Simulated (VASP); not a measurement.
# LaSiI (P3m1) in VASP: a series of runs, part 2 of 2

VASP 6.6.1.

## (3) Single point, PBEsol

Input file INCAR:

```
PREC = Accurate ; ENCUT = 520
EDIFF = 1E-6 ; ISMEAR = -1
SIGMA = 0.15 ; LREAL = False
LASPH = True ; NELM = 80
ALGO = Normal ; ISIF = 2
LWAVE = False ; LCHARG = False
GGA = PS ; NBANDS = 31
```

Input file KPOINTS:

```
Automatic mesh
0
Gamma
  6 6 2
```

Input file POSCAR:

```
LaSiI
1.0
    4.2412085300      0.0000000000      0.0000000000
   -2.1206042600      3.6729943300      0.0000000000
    0.0000000000      0.0000000000     12.1088929900
La Si I
2 2 2
Direct
    0.0000000000      0.0000000000      0.1696531997
    0.0000000000      0.0000000000      0.8303468003
    0.3333333296      0.6666666703      0.0055351897
    0.6666666704      0.3333333297      0.9944648103
    0.3333333296      0.6666666703      0.6496684401
    0.6666666704      0.3333333297      0.3668483464
```

Potentials or basis: VASP PAW PBE potentials, release 64 (La, Si, I).

Launch:

```console
cat potpaw_PBE.64/La/POTCAR potpaw_PBE.64/Si/POTCAR potpaw_PBE.64/I/POTCAR > POTCAR
mpirun -np 1 vasp_std > vasp.out
```

OUTCAR:

```text
PREC = Accurate
   ENCUT = 520
   EDIFF = 1E-6
   ISMEAR = -1
   LREAL = False
   LASPH = True
   NELM = 80
   ISIF = 2
   GGA = PS

 ion  position               nearest neighbor table
   1  0.000  0.000  0.170-   3 3.15   3 3.15   3 3.15   4 3.24   4 3.24   4 3.24   6 3.42   6 3.42
                             6 3.42
   2  0.000  0.000  0.830-   4 3.15   4 3.15   4 3.15   3 3.24   3 3.24   3 3.24   5 3.28   5 3.28
                             5 3.28
   3  0.333  0.667  0.006-   4 2.45   4 2.45   4 2.45   1 3.15   1 3.15   1 3.15   2 3.24   2 3.24
                             2 3.24
   4  0.667  0.333  0.994-   3 2.45   3 2.45   3 2.45   2 3.15   2 3.15   2 3.15   1 3.24   1 3.24
                             1 3.24
   5  0.333  0.667  0.650-   2 3.28   2 3.28   2 3.28
   6  0.667  0.333  0.367-   1 3.42   1 3.42   1 3.42

  LATTYP: Found a hexagonal cell.
 ALAT       =     4.2412085300
 C/A-ratio  =     2.8550572094

  Lattice vectors:

 A1 = (   4.2412085300,   0.0000000000,   0.0000000000)
 A2 = (  -2.1206042600,   3.6729943300,   0.0000000000)
 A3 = (   0.0000000000,   0.0000000000,  12.1088929900)

Analysis of symmetry for initial positions (statically):
=====================================================================
 Subroutine PRICEL returns:
 Original cell was already a primitive cell.

 Routine SETGRP: Setting up the symmetry group for a
 hexagonal supercell.

 Subroutine GETGRP returns: Found  6 space group operations
 (whereof  6 operations were pure point group operations)
 out of a pool of 24 trial point group operations.

The static configuration has the point symmetry C_3v.

Analysis of symmetry for dynamics (positions and initial velocities):
=====================================================================
 Subroutine PRICEL returns:
 Original cell was already a primitive cell.

 Routine SETGRP: Setting up the symmetry group for a
 hexagonal supercell.

 Subroutine GETGRP returns: Found  6 space group operations
 (whereof  6 operations were pure point group operations)
 out of a pool of 24 trial point group operations.

The dynamic configuration has the point symmetry C_3v.

 Subroutine INISYM returns: Found  6 space group operations
 (whereof  6 operations are pure point group operations),
 and found     1 'primitive' translations

----------------------------------------------------------------------------------------

                                     Primitive cell

  volume of cell :     188.6315

  direct lattice vectors                    reciprocal lattice vectors
     4.241208530  0.000000000  0.000000000     0.235781852  0.136128715  0.000000000
    -2.120604260  3.672994330  0.000000000     0.000000000  0.272257431  0.000000000
     0.000000000  0.000000000 12.108892990     0.000000000  0.000000000  0.082583932

  length of vectors
     4.241208530  4.241208528 12.108892990     0.272257431  0.272257431  0.082583932

  position of ions in fractional coordinates (direct lattice)
     0.000000000  0.000000000  0.169653200
     0.000000000  0.000000000  0.830346800
     0.333333330  0.666666670  0.005535190
     0.666666670  0.333333330  0.994464810
     0.333333330  0.666666670  0.649668440
     0.666666670  0.333333330  0.366848346

  ion indices of the primitive-cell ions
[... 42 lines left out ...]
  0.333333  0.333333  0.000000      2.000000
  0.000000  0.000000  0.500000      1.000000
  0.166667 -0.000000  0.500000      6.000000
  0.333333 -0.000000  0.500000      6.000000
  0.500000 -0.000000  0.500000      3.000000
  0.166667  0.166667  0.500000      6.000000
  0.333333  0.166667  0.500000     12.000000
  0.333333  0.333333  0.500000      2.000000
   k-points           NKPTS =     14   k-points in BZ     NKDIM =     14   number of bands    NBANDS=     31
   number of dos      NEDOS =    301   number of ions     NIONS =      6
   total plane-waves  NPLWV =  92160
   dimension x,y,z NGX =    32 NGY =   32 NGZ =   90
   dimension x,y,z NGXF=    64 NGYF=   64 NGZF=  180
   ions per type =               2   2   2
   NGX,Y,Z   is equivalent  to a cutoff of  12.54, 12.54, 12.36 a.u.
   NGXF,Y,Z  is equivalent  to a cutoff of  25.09, 25.09, 24.71 a.u.
 SYSTEM =  unknown system
   PREC   = accura    normal or accurate (medium, high low for compatibility)
   ISTART =      0    job   : 0-new  1-cont  2-samecut
   ICHARG =      2    charge: 1-file 2-atom 10-const
   ISPIN  =      1    spin polarized calculation?
   LNONCOLLINEAR =      F non collinear calculations
   LSORBIT =      F    spin-orbit coupling
   LASPH  =      T    aspherical Exc in radial PAW
   ENCUT  =  520.0 eV  38.22 Ry    6.18 a.u.   7.89  7.89 22.51*2*pi/ulx,y,z
   NELM   =     80;   NELMIN=  2; NELMDL= -5     # of ELM steps
   EDIFF  = 0.1E-05   stopping-criterion for ELM
   LREAL  =      F    real-space projection
   EDIFFG = 0.1E-04   stopping-criterion for IOM
   NSW    =      0    number of steps for IOM
   IBRION =     -1    ionic relax: 0-MD 1-quasi-New 2-CG
   NFREE  =      0    steps in history (QN), initial steepest desc. (CG)
   ISIF   =      2    stress and relaxation
   ISYM   =      2    0-nonsym 1-usesym 2-fastsym
   POTIM  = 0.5000    time-step for ionic-motion
   TEBEG  =    0.0;   TEEND  =   0.0 temperature during run
   PSTRESS=    0.0 pullay stress
   NELECT =      44.0000    total number of electrons
   NUPDOWN=      -1.0000    fix difference up-down
   EMIN   =  10.00;   EMAX   =-10.00  energy-range for DOS
   EFERMI =   0.00;   METHOD = LEGACY
   ISMEAR =    -1;   SIGMA  =   0.15  broadening in eV -4-tet -1-fermi 0-gaus
   EFERMI_NEDOS =   21; number of points for ismear=-14 and -15
   IALGO  =     38    algorithm
   IMIX   =      4    mixing-type and parameters
     AMIX     =   0.40;   BMIX     =  1.00
     AMIX_MAG =   1.60;   BMIX_MAG =  1.00
  volume/ion in A,a.u.               =      31.44       212.16
  Fermi-wavevector in a.u.,A,eV,Ry     =   1.007753  1.904378 13.817627  1.015567
  Thomas-Fermi vector in A             =   2.140578
   LORBIT       =      0    0 simple, 1 ext, 2 COOP (PROOUT), +10 PAW based schemes
   GGA     = PS    functional components
   LHFCALC =     F    Hartree Fock is set to
   AEXX    =    0.0000 exact exchange contribution
   IVDW    =     0    specifies the selected vdW correction
   LEPSILON=     F    determine dielectric tensor
   LRPA    =     F    only Hartree local field effects (RPA)
 non-spin polarized calculation
  energy-cutoff  :      520.00
  volume of cell :      188.63
 maximum number of plane-waves:      5112
 NGX is ok and might be reduce to    32
   NGX = 15   NGY = 15   NGZ = 45

 number of electron      44.0000003 magnetization

 Free energy of the ion-electron system (eV)
  ---------------------------------------------------
  ext. energy  EPLUGINS =         0.00000000
  ---------------------------------------------------
  free energy    TOTEN  =       -32.60712025 eV

  energy without entropy =      -32.44926101  energy(sigma->0) =      -32.52819063

 E-fermi :   6.0645     XC(G=0):  -9.1924

 val. band max:        6.0167319892   @ k =   0.1667   0.1667   0.0000
 cond. band min:       6.3090534704   @ k =   0.1667  -0.0000   0.0000
 fundamental gap:      0.2923214812
 Fermi energy:         6.0645407471

 k-point     1 :       0.0000    0.0000    0.0000
  band No.  band energies     occupation
      1     -26.6484      2.00000
      2     -26.5664      2.00000
      3     -10.7406      2.00000
      4     -10.4196      2.00000
      5     -10.1990      2.00000
      6     -10.1990      2.00000
[... 465 lines left out ...]
     30       8.1893      0.00000
     31       8.2469      0.00000

------------------------ aborting loop because EDIFF is reached ----------------------------------------

  FORCE on cell =-STRESS in cart. coord.  units (eV):
  Direction    XX          YY          ZZ          XY          YZ          ZX
  --------------------------------------------------------------------------------------
  -------------------------------------------------------------------------------------
  Total       -3.1132060     -3.1132060     -4.0975948     -0.0000000      0.0000000      0.0000000
  in kB      -26.4425980    -26.4425980    -34.8036880     -0.0000000      0.0000000      0.0000000
  external PRESSURE =     -29.2296280 kB  Pullay stress =       0.0000000 kB

 VOLUME and BASIS-vectors are now :
 -----------------------------------------------------------------------------
  energy-cutoff  :      520.00
  volume of cell :      188.63
      direct lattice vectors                 reciprocal lattice vectors
     4.241208530  0.000000000  0.000000000     0.235781852  0.136128715  0.000000000
    -2.120604260  3.672994330  0.000000000     0.000000000  0.272257431  0.000000000
     0.000000000  0.000000000 12.108892990     0.000000000  0.000000000  0.082583932

 POSITION                                       TOTAL-FORCE (eV/Angst)
 -----------------------------------------------------------------------------------
      0.00000      0.00000      2.05431        -0.000000      0.000000      0.661657
      0.00000      0.00000     10.05458        -0.000000      0.000000     -0.068926
     -0.00000      2.44866      0.06703         0.000000     -0.000000      0.000475
      2.12060      1.22433     12.04187         0.000000      0.000000      0.067401
     -0.00000      2.44866      7.86677        -0.000000      0.000000      0.310839
      2.12060      1.22433      4.44213         0.000000     -0.000000     -0.971446
 -----------------------------------------------------------------------------------
    total drift:                               -0.000000      0.000000      0.000096

  FREE ENERGIE OF THE ION-ELECTRON SYSTEM (eV)
  ---------------------------------------------------
  free  energy   TOTEN  =       -32.6071202512 eV

  energy  without entropy=      -32.4492610077  energy(sigma->0) =      -32.52819063
```

OSZICAR:

```text
N       E                     dE             d eps       ncg     rms          rms(c)
DAV:   1     0.443509209241E+03    0.44351E+03   -0.15924E+04   868   0.166E+03
DAV:   2     0.563047013441E+02   -0.38720E+03   -0.36749E+03  1140   0.299E+02
DAV:   3    -0.252603881098E+02   -0.81565E+02   -0.77699E+02  1342   0.162E+02
DAV:   4    -0.330388022792E+02   -0.77784E+01   -0.75670E+01  1659   0.474E+01
DAV:   5    -0.336488171662E+02   -0.61001E+00   -0.60645E+00  1472   0.127E+01    0.761E+00
DAV:   6    -0.326338720366E+02    0.10149E+01   -0.68861E+00  1632   0.110E+01    0.360E+00
DAV:   7    -0.326260000375E+02    0.78720E-02   -0.12093E+00  1456   0.526E+00    0.196E+00
DAV:   8    -0.326097424592E+02    0.16258E-01   -0.86654E-02  1608   0.199E+00    0.117E+00
DAV:   9    -0.326053621356E+02    0.43803E-02   -0.30609E-02  1328   0.903E-01    0.244E-01
DAV:  10    -0.326063022601E+02   -0.94012E-03   -0.50742E-03  1736   0.459E-01    0.190E-01
DAV:  11    -0.326069593574E+02   -0.65710E-03   -0.15263E-03  1296   0.221E-01    0.390E-02
DAV:  12    -0.326070517980E+02   -0.92441E-04   -0.47226E-04  1736   0.150E-01    0.383E-02
DAV:  13    -0.326070617246E+02   -0.99265E-05   -0.28692E-05  1352   0.243E-02    0.343E-02
DAV:  14    -0.326071118715E+02   -0.50147E-04   -0.12387E-04  1488   0.559E-02    0.165E-02
DAV:  15    -0.326071188267E+02   -0.69551E-05   -0.27954E-05  1720   0.237E-02    0.100E-02
DAV:  16    -0.326071203046E+02   -0.14779E-05   -0.66670E-06  1432   0.150E-02    0.589E-03
DAV:  17    -0.326071202512E+02    0.53384E-07   -0.96579E-07   832   0.769E-03
   1 F= -.32607120E+02 E0= -.32528191E+02  d E =-.157859E+00
```

stdout:

```text
POSCAR found type information on POSCAR LaSiI
 POSCAR found :  3 types and       6 ions
 scaLAPACK will be used
 -----------------------------------------------------------------------------
|                                                                             |
|                                                                             |
|     You enforced a specific xc type in the INCAR file but a different       |
|     I HOPE YOU KNOW WHAT YOU ARE DOING!                                     |
|                                                                             |
 -----------------------------------------------------------------------------

 LDA part: xc-table for (Slater+PW92), standard interpolation
 POSCAR, INCAR and KPOINTS ok, starting setup
 FFT: planning ... GRIDC
 FFT: planning ... GRID_SOFT
 FFT: planning ... GRID
 WAVECAR not read
 entering main loop
```

Wall time 7 min (1 thread of Intel Xeon 8259CL, shared host); peak memory 0.35 GiB.

Results:

- Free energy: -32.6071 eV
- Pressure: -2.9 GPa
- Largest force: 0.971 eV/Å
- Band gap on the k mesh: zero (bands 22 and 23 overlap by 1.04 eV)

Forces on the atoms (eV/Å):
```
La   0.000  0.000  0.662
La   0.000  0.000 -0.069
Si   0.000  0.000  0.000
Si   0.000  0.000  0.067
I    0.000  0.000  0.311
I    0.000  0.000 -0.971
```

Caveat: the PAW data sets were made with another functional, which shifts forces and pressure a little; spin-orbit coupling is left out, which moves the levels of the heavy elements.

The gap in the log of VASP goes by the Fermi energy; the results here count the filled bands.